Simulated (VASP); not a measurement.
# BaScO2F in VASP: a series of runs

BaScO2F is run at these levels: PBEsol; tasks: single point.

All numbers are computed with VASP 6.6.1; they aren't measurements. Logs are shortened: lines on timing, memory, paths and dates and some standing lists are left out, and cuts for length are marked.

### Step 1. The cell of the first run

It takes space group P4/mmm (No. 123, tetragonal). The conventional cell has a = 4.207 Å, b = 4.207 Å, c = 4.211 Å, α = 90.00°, β = 90.00°, γ = 90.00°. Ba (site symmetry 4/mmm) has 4 F at 2.97 Å and 8 O at 2.98 Å and 8 Sc at 3.64 Å within 3.9 Å. Sc (site symmetry 4/mmm) has 4 O at 2.10 Å and 2 F at 2.11 Å within 2.8 Å. O (site symmetry mmm) has 2 Sc at 2.10 Å within 2.8 Å. F (site symmetry 4/mmm) has 2 Sc at 2.11 Å within 2.8 Å.

### Step 2. Single point, PBEsol

INCAR

```
  PREC = Accurate
  ENCUT = 520
  EDIFF = 1E-6
  ISMEAR = 0
  SIGMA = 0.01
  LREAL = F
  LASPH = T
  NELM = 80
  ALGO = Normal
  ISIF = 2
  LWAVE = F
  LCHARG = T
  GGA = PS
  LELF = T
  LVHAR = T
  NBANDS = 28
```

KPOINTS

```
Automatic mesh
0
Gamma
  6 6 6
```

POSCAR

```
BaScO2F
1.0
    4.2069470000      0.0000000000      0.0000000000
    0.0000000000      4.2069470000      0.0000000000
    0.0000000000      0.0000000000      4.2114130000
Ba Sc O F
1 1 2 1
Direct
    0.5000000000      0.5000000000      0.5000000000
    0.0000000000      0.0000000000      0.0000000000
    0.5000000000      0.0000000000      0.0000000000
    0.0000000000      0.5000000000      0.0000000000
    0.0000000000      0.0000000000      0.5000000000
```

Potentials or basis: VASP PAW PBE potentials, release 64 (Ba_sv, Sc_sv, O, F).

Started as:

```
$ cat potpaw_PBE.64/Ba_sv/POTCAR potpaw_PBE.64/Sc_sv/POTCAR potpaw_PBE.64/O/POTCAR potpaw_PBE.64/F/POTCAR > POTCAR
$ mpirun -np 1 vasp_std > vasp.out
```

OUTCAR:

```text
PREC = Accurate
   ENCUT = 520
   EDIFF = 1E-6
   ISMEAR = 0
   LREAL = F
   LASPH = T
   NELM = 80
   ISIF = 2
   GGA = PS

 ion  position               nearest neighbor table
   1  0.500  0.500  0.500-   5 2.97   5 2.97   5 2.97   5 2.97   4 2.98   3 2.98   4 2.98   3 2.98
                             4 2.98   3 2.98   4 2.98   3 2.98   2 3.64   2 3.64   2 3.64   2 3.64
   2  0.000  0.000  0.000-   3 2.10   4 2.10   4 2.10   3 2.10   5 2.11   5 2.11   1 3.64   1 3.64
                             1 3.64   1 3.64   1 3.64   1 3.64   1 3.64   1 3.64
   3  0.500  0.000  0.000-   2 2.10   2 2.10   1 2.98   1 2.98   1 2.98   1 2.98
   4  0.000  0.500  0.000-   2 2.10   2 2.10   1 2.98   1 2.98   1 2.98   1 2.98
   5  0.000  0.000  0.500-   2 2.11   2 2.11   1 2.97   1 2.97   1 2.97   1 2.97

  LATTYP: Found a simple tetragonal cell.
 ALAT       =     4.2069470000
 C/A-ratio  =     1.0010615774

  Lattice vectors:

 A1 = (   4.2069470000,   0.0000000000,   0.0000000000)
 A2 = (   0.0000000000,   4.2069470000,   0.0000000000)
 A3 = (   0.0000000000,   0.0000000000,   4.2114130000)

Analysis of symmetry for initial positions (statically):
=====================================================================
 Subroutine PRICEL returns:
 Original cell was already a primitive cell.

 Routine SETGRP: Setting up the symmetry group for a
 simple tetragonal supercell.

 Subroutine GETGRP returns: Found 16 space group operations
 (whereof 16 operations were pure point group operations)
 out of a pool of 16 trial point group operations.

The static configuration has the point symmetry D_4h.

Analysis of symmetry for dynamics (positions and initial velocities):
=====================================================================
 Subroutine PRICEL returns:
 Original cell was already a primitive cell.

 Routine SETGRP: Setting up the symmetry group for a
 simple tetragonal supercell.

 Subroutine GETGRP returns: Found 16 space group operations
 (whereof 16 operations were pure point group operations)
 out of a pool of 16 trial point group operations.

The dynamic configuration has the point symmetry D_4h.

 Subroutine INISYM returns: Found 16 space group operations
 (whereof 16 operations are pure point group operations),
 and found     1 'primitive' translations

----------------------------------------------------------------------------------------

                                     Primitive cell

  volume of cell :      74.5353

  direct lattice vectors                    reciprocal lattice vectors
     4.206947000  0.000000000  0.000000000     0.237702068  0.000000000  0.000000000
     0.000000000  4.206947000  0.000000000     0.000000000  0.237702068  0.000000000
     0.000000000  0.000000000  4.211413000     0.000000000  0.000000000  0.237449996

  length of vectors
     4.206947000  4.206947000  4.211413000     0.237702068  0.237702068  0.237449996

  position of ions in fractional coordinates (direct lattice)
     0.500000000  0.500000000  0.500000000
     0.000000000  0.000000000  0.000000000
     0.500000000  0.000000000  0.000000000
     0.000000000  0.500000000  0.000000000
     0.000000000  0.000000000  0.500000000

  ion indices of the primitive-cell ions
   primitive index   ion index
                 1           1
                 2           2
                 3           3
                 4           4
                 5           5

----------------------------------------------------------------------------------------

 KPOINTS: Automatic mesh

Automatic generation of k-mesh.
 Grid dimensions read from file:
 generate k-points for:    6    6    6

 Generating k-lattice:

  Cartesian coordinates                     Fractional coordinates (reciprocal lattice)
     0.039617011  0.000000000  0.000000000     0.166666667  0.000000000  0.000000000
     0.000000000  0.039617011  0.000000000     0.000000000  0.166666667  0.000000000
     0.000000000  0.000000000  0.039574999     0.000000000  0.000000000  0.166666667

  Length of vectors
     0.039617011  0.039617011  0.039574999

  Shift w.r.t. Gamma in fractional coordinates (k-lattice)
     0.000000000  0.000000000  0.000000000

 Subroutine IBZKPT returns following result:
 ===========================================

 Found     40 irreducible k-points:

 Following reciprocal coordinates:
            Coordinates               Weight
  0.000000  0.000000  0.000000      1.000000
  0.166667  0.000000  0.000000      4.000000
  0.333333  0.000000  0.000000      4.000000
  0.500000  0.000000  0.000000      2.000000
  0.166667  0.166667  0.000000      4.000000
  0.333333  0.166667  0.000000      8.000000
[... 16 lines left out ...]
  0.333333  0.000000  0.333333      8.000000
  0.500000  0.000000  0.333333      4.000000
 [... further k-points ...]
   k-points           NKPTS =     40   k-points in BZ     NKDIM =     40   number of bands    NBANDS=     28
   number of dos      NEDOS =    301   number of ions     NIONS =      5
   total plane-waves  NPLWV =  32768
   dimension x,y,z NGX =    32 NGY =   32 NGZ =   32
   dimension x,y,z NGXF=    64 NGYF=   64 NGZF=   64
   ions per type =               1   1   2   1
   NGX,Y,Z   is equivalent  to a cutoff of  12.65, 12.65, 12.63 a.u.
   NGXF,Y,Z  is equivalent  to a cutoff of  25.29, 25.29, 25.26 a.u.
 SYSTEM =  unknown system
   PREC   = accura    normal or accurate (medium, high low for compatibility)
   ISTART =      0    job   : 0-new  1-cont  2-samecut
   ICHARG =      2    charge: 1-file 2-atom 10-const
   ISPIN  =      1    spin polarized calculation?
   LNONCOLLINEAR =      F non collinear calculations
   LSORBIT =      F    spin-orbit coupling
   LASPH  =      T    aspherical Exc in radial PAW
   ENCUT  =  520.0 eV  38.22 Ry    6.18 a.u.   7.82  7.82  7.83*2*pi/ulx,y,z
   NELM   =     80;   NELMIN=  2; NELMDL= -5     # of ELM steps
   EDIFF  = 0.1E-05   stopping-criterion for ELM
   LREAL  =      F    real-space projection
   EDIFFG = 0.1E-04   stopping-criterion for IOM
   NSW    =      0    number of steps for IOM
   IBRION =     -1    ionic relax: 0-MD 1-quasi-New 2-CG
   NFREE  =      0    steps in history (QN), initial steepest desc. (CG)
   ISIF   =      2    stress and relaxation
   ISYM   =      2    0-nonsym 1-usesym 2-fastsym
   POTIM  = 0.5000    time-step for ionic-motion
   TEBEG  =    0.0;   TEEND  =   0.0 temperature during run
   PSTRESS=    0.0 pullay stress
   NELECT =      40.0000    total number of electrons
   NUPDOWN=      -1.0000    fix difference up-down
   EMIN   =  10.00;   EMAX   =-10.00  energy-range for DOS
   EFERMI =   0.00;   METHOD = LEGACY
   ISMEAR =     0;   SIGMA  =   0.01  broadening in eV -4-tet -1-fermi 0-gaus
   EFERMI_NEDOS =   21; number of points for ismear=-14 and -15
   IALGO  =     38    algorithm
   IMIX   =      4    mixing-type and parameters
     AMIX     =   0.40;   BMIX     =  1.00
     AMIX_MAG =   1.60;   BMIX_MAG =  1.00
  volume/ion in A,a.u.               =      14.91       100.60
  Fermi-wavevector in a.u.,A,eV,Ry     =   1.330375  2.514045 24.080932  1.769899
  Thomas-Fermi vector in A             =   2.459467
   LORBIT       =      0    0 simple, 1 ext, 2 COOP (PROOUT), +10 PAW based schemes
   GGA     = PS    functional components
   LHFCALC =     F    Hartree Fock is set to
   AEXX    =    0.0000 exact exchange contribution
   IVDW    =     0    specifies the selected vdW correction
   LEPSILON=     F    determine dielectric tensor
   LRPA    =     F    only Hartree local field effects (RPA)
 non-spin polarized calculation
 Gauss-broadening in eV      SIGMA  =   0.01
  energy-cutoff  :      520.00
  volume of cell :       74.54
 maximum number of plane-waves:      2024
 NGX is ok and might be reduce to    32
   NGX = 15   NGY = 15   NGZ = 15

 number of electron      39.9999985 magnetization

 Free energy of the ion-electron system (eV)
  ---------------------------------------------------
  ext. energy  EPLUGINS =         0.00000000
  ---------------------------------------------------
  free energy    TOTEN  =       -38.27543682 eV

  energy without entropy =      -38.27543682  energy(sigma->0) =      -38.27543682

 E-fermi :   2.8716     XC(G=0): -10.6375

 val. band max:        2.7495863095   @ k =   0.5000   0.5000   0.5000
 cond. band min:       5.6930246804   @ k =   0.0000   0.0000   0.0000
 fundamental gap:      2.9434383710
 Fermi energy:         2.8716053742

 k-point     1 :       0.0000    0.0000    0.0000
  band No.  band energies     occupation
      1     -45.1164      2.00000
      2     -24.1459      2.00000
      3     -23.7847      2.00000
      4     -23.7847      2.00000
      5     -23.5581      2.00000
      6     -21.2929      2.00000
[... 20 lines left out ...]
     27       8.1226      0.00000
     28       8.5413      0.00000

 k-point     2 :       0.1667    0.0000    0.0000
  band No.  band energies     occupation
      1     -45.1160      2.00000
      2     -24.1451      2.00000
      3     -23.8305      2.00000
      4     -23.7839      2.00000
      5     -23.5166      2.00000
      6     -21.3112      2.00000
[... 20 lines left out ...]
     27       8.3226      0.00000
     28       9.0450      0.00000

 k-point     3 :       0.3333    0.0000    0.0000
  band No.  band energies     occupation
      1     -45.1152      2.00000
      2     -24.1436      2.00000
      3     -23.9039      2.00000
      4     -23.7824      2.00000
      5     -23.4496      2.00000
      6     -21.3495      2.00000
[... 20 lines left out ...]
     27       8.9621      0.00000
     28       9.5645      0.00000

 k-point     4 :       0.5000    0.0000    0.0000
  band No.  band energies     occupation
      1     -45.1148      2.00000
      2     -24.1428      2.00000
      3     -23.9363      2.00000
      4     -23.7816      2.00000
      5     -23.4192      2.00000
      6     -21.3692      2.00000
[... 578 lines left out ...]
     27       9.2513      0.00000
     28       9.4282      0.00000

 k-point    23 :       0.3333    0.0000    0.3333
  band No.  band energies     occupation
      1     -45.1128      2.00000
      2     -24.5326      2.00000
      3     -23.8705      2.00000
      4     -23.7797      2.00000
      5     -23.4386      2.00000
      6     -20.7532      2.00000
[... 20 lines left out ...]
     27       9.5034      0.00000
     28       9.6953      0.00000

 k-point    24 :       0.5000    0.0000    0.3333
  band No.  band energies     occupation
      1     -45.1124      2.00000
      2     -24.5235      2.00000
      3     -23.8985      2.00000
      4     -23.7790      2.00000
      5     -23.4314      2.00000
      6     -20.7651      2.00000
[... 20 lines left out ...]
     27       9.8749      0.00000
     28      10.4573      0.00000

 [... further k-points ...]
[... 5 lines left out ...]
  --------------------------------------------------------------------------------------
  -------------------------------------------------------------------------------------
  Total       -2.1826171     -2.1826171     -2.1794931      0.0000000     -0.0000000      0.0000000
  in kB      -46.9165669    -46.9165669    -46.8494143      0.0000000     -0.0000000      0.0000000
  external PRESSURE =     -46.8941827 kB  Pullay stress =       0.0000000 kB

 VOLUME and BASIS-vectors are now :
 -----------------------------------------------------------------------------
  energy-cutoff  :      520.00
  volume of cell :       74.54
      direct lattice vectors                 reciprocal lattice vectors
     4.206947000  0.000000000  0.000000000     0.237702068  0.000000000  0.000000000
     0.000000000  4.206947000  0.000000000     0.000000000  0.237702068  0.000000000
     0.000000000  0.000000000  4.211413000     0.000000000  0.000000000  0.237449996

 POSITION                                       TOTAL-FORCE (eV/Angst)
 -----------------------------------------------------------------------------------
      2.10347      2.10347      2.10571         0.000000      0.000000      0.000000
      0.00000      0.00000      0.00000         0.000000      0.000000      0.000000
      2.10347      0.00000      0.00000         0.000000      0.000000      0.000000
      0.00000      2.10347      0.00000         0.000000      0.000000      0.000000
      0.00000      0.00000      2.10571         0.000000      0.000000      0.000000
 -----------------------------------------------------------------------------------
    total drift:                                0.000000      0.000000     -0.000000

  FREE ENERGIE OF THE ION-ELECTRON SYSTEM (eV)
  ---------------------------------------------------
  free  energy   TOTEN  =       -38.2754368204 eV

  energy  without entropy=      -38.2754368204  energy(sigma->0) =      -38.27543682
```

It took 33 s on 1 thread of Intel Xeon Platinum 8559C (Emerald Rapids), shared host; peak memory 0.23 GiB.

Results:

| Item | Value |
| --- | --- |
| Free energy | -38.2754 eV |
| Pressure | -4.7 GPa |
| Band gap on the k mesh | 2.94 eV (least direct gap 3.32 eV) |

Levels at points of the mesh, in eV from the valence-band top:
```csv
k point,band 18,band 19,band 20,band 21,band 22,band 23
"(0.00, 0.00, 0.00)",-1.12,-0.38,-0.38,2.94,2.94,3.17
"(0.50, 0.00, 0.00)",-1.73,-1.53,-1.17,3.31,4.62,4.72
"(0.50, 0.50, 0.00)",-2.42,-2.42,-0.09,4.20,4.73,4.73
"(0.00, 0.00, 0.50)",-1.96,-0.53,-0.53,3.61,4.07,4.07
"(0.50, 0.00, 0.50)",-1.25,-1.20,-0.97,3.80,4.99,5.03
"(0.50, 0.50, 0.50)",-1.33,-1.33,0.00,4.17,5.17,5.17
```

Caveat: the cell stands under tension; the PAW data sets were made with another functional, which shifts forces and pressure a little; spin-orbit coupling is left out, which moves the levels of the heavy elements.

### Step 3. Single point, PBEsol

INCAR

```
SYSTEM = BaScO2F
ALGO = Normal
EDIFF = 1E-6
ENCUT = 520
GGA = PS
ISIF = 2
ISMEAR = 0
LASPH = .True.
LCHARG = .False.
LREAL = .False.
LWAVE = .False.
NBANDS = 28
NELM = 60
PREC = Accurate
SIGMA = 0.01
```

KPOINTS

```
k-points
0
Gamma
  6 6 6
  0 0 0
```

POSCAR: that of step 2 with these lines changed.

```diff
@@ -8,3 +8,3 @@
 Direct
-    0.5000000000      0.5000000000      0.5000000000
+    0.5000000000      0.4881148966      0.5000000000
     0.0000000000      0.0000000000      0.0000000000
```

Potentials or basis: VASP PAW PBE potentials, release 64 (Ba_sv, Sc_sv, O, F).

Started as:

```
$ cat potpaw_PBE.64/Ba_sv/POTCAR potpaw_PBE.64/Sc_sv/POTCAR potpaw_PBE.64/O/POTCAR potpaw_PBE.64/F/POTCAR > POTCAR
$ mpirun -np 1 vasp_std > vasp.out
```

Wall time 53 s (1 thread of Intel Xeon Platinum 8559C (Emerald Rapids), shared host); peak memory 0.28 GiB.

The run converged. Its results:

```
Free energy            : -38.2716 eV
Pressure               : -4.6 GPa
Largest force          : 0.154 eV/Å
Band gap on the k mesh : 2.94 eV (least direct gap 3.32 eV)
```

Forces in eV/Å, atoms in the order of the input:
```
Ba   0.000  0.154  0.000
Sc   0.000 -0.123  0.000
O    0.000  0.022  0.000
O    0.000 -0.056  0.000
F    0.000  0.003  0.000
```

Levels at points of the mesh, in eV from the valence-band top:
```
           k point  band 17  band 18  band 19  band 20  band 21  band 22  band 23  band 24
(0.00, 0.00, 0.00)    -1.15    -1.12    -0.38    -0.38     2.94     2.95     3.17     3.21
(0.50, 0.00, 0.00)    -1.75    -1.74    -1.53    -1.17     3.31     4.61     4.72     4.98
(0.00, 0.50, 0.00)    -1.78    -1.71    -1.53    -1.17     3.30     4.62     4.72     4.98
(0.50, 0.50, 0.00)    -2.90    -2.42    -2.42    -0.09     4.20     4.73     4.73     5.41
(0.00, 0.00, 0.50)    -2.28    -1.96    -0.53    -0.53     3.60     4.07     4.07     5.18
(0.50, 0.00, 0.50)    -1.83    -1.25    -1.20    -0.97     3.80     4.99     5.03     5.60
(0.00, 0.50, 0.50)    -1.83    -1.25    -1.20    -0.97     3.80     4.99     5.03     5.60
(0.50, 0.50, 0.50)    -2.34    -1.33    -1.33     0.00     4.18     5.17     5.17     5.26
```

Caveat: the cell stands under tension; the PAW data sets were made with another functional, which shifts forces and pressure a little; spin-orbit coupling is left out, which moves the levels of the heavy elements.

### Step 4. Single point, PBEsol

INCAR

```
SYSTEM = BaScO2F
ALGO     = Normal         ! electronic algorithm
EDIFF    = 1E-6           ! SCF threshold, eV
ENCUT    = 520            ! plane-wave cutoff, eV
GGA      = PS             ! functional
ISIF     = 2              ! what is computed and relaxed
ISMEAR   = 0              ! smearing method
LASPH    = .True.         ! aspherical terms in the spheres
LCHARG   = .False.        ! write CHGCAR
LREAL    = .False.        ! projectors in reciprocal space
LWAVE    = .False.        ! write WAVECAR
NBANDS   = 28             ! bands
NELM     = 100            ! most SCF steps
PREC     = Accurate       ! precision mode
SIGMA    = 0.01           ! smearing width, eV
```

KPOINTS is that of step 3.

POSCAR: that of step 3 with these lines changed.

```diff
@@ -8,3 +8,3 @@
 Direct
-    0.5000000000      0.4881148966      0.5000000000
+    0.5000000000      0.4940574483      0.5000000000
     0.0000000000      0.0000000000      0.0000000000
```

Started as:

```
$ cat potpaw_PBE.64/Ba_sv/POTCAR potpaw_PBE.64/Sc_sv/POTCAR potpaw_PBE.64/O/POTCAR potpaw_PBE.64/F/POTCAR > POTCAR
$ mpirun -np 1 vasp_std > vasp.out
```

Run time: 54 s. Hardware: 1 thread of Intel Xeon Platinum 8559C (Emerald Rapids), shared host; peak memory 0.28 GiB.

Results (log left out):

```
Free energy            : -38.2745 eV
Pressure               : -4.7 GPa
Largest force          : 0.077 eV/Å
Band gap on the k mesh : 2.94 eV (least direct gap 3.32 eV)
```

Forces on the atoms (eV/Å):
```
Ba   0.000  0.077  0.000
Sc   0.000 -0.061  0.000
O    0.000  0.011  0.000
O    0.000 -0.028  0.000
F    0.000  0.001  0.000
```

Levels at points of the mesh, in eV from the valence-band top:
| k point | band 17 | band 18 | band 19 | band 20 | band 21 | band 22 | band 23 | band 24 |
| --- | --- | --- | --- | --- | --- | --- | --- | --- |
| (0.00, 0.00, 0.00) | -1.15 | -1.12 | -0.38 | -0.38 | 2.94 | 2.94 | 3.17 | 3.20 |
| (0.50, 0.00, 0.00) | -1.76 | -1.73 | -1.53 | -1.17 | 3.31 | 4.62 | 4.72 | 4.98 |
| (0.00, 0.50, 0.00) | -1.77 | -1.73 | -1.53 | -1.17 | 3.31 | 4.62 | 4.72 | 4.98 |
| (0.50, 0.50, 0.00) | -2.90 | -2.42 | -2.42 | -0.09 | 4.20 | 4.73 | 4.73 | 5.40 |
| (0.00, 0.00, 0.50) | -2.28 | -1.96 | -0.53 | -0.53 | 3.61 | 4.07 | 4.07 | 5.18 |
| (0.50, 0.00, 0.50) | -1.83 | -1.25 | -1.20 | -0.97 | 3.80 | 4.99 | 5.03 | 5.59 |
| (0.00, 0.50, 0.50) | -1.83 | -1.25 | -1.20 | -0.97 | 3.80 | 4.99 | 5.03 | 5.59 |
| (0.50, 0.50, 0.50) | -2.34 | -1.33 | -1.33 | 0.00 | 4.18 | 5.17 | 5.17 | 5.25 |

Caveat: the cell stands under tension; the PAW data sets were made with another functional, which shifts forces and pressure a little; spin-orbit coupling is left out, which moves the levels of the heavy elements. A k mesh can miss the band edges.

(Part 1 of 2 ends here.)
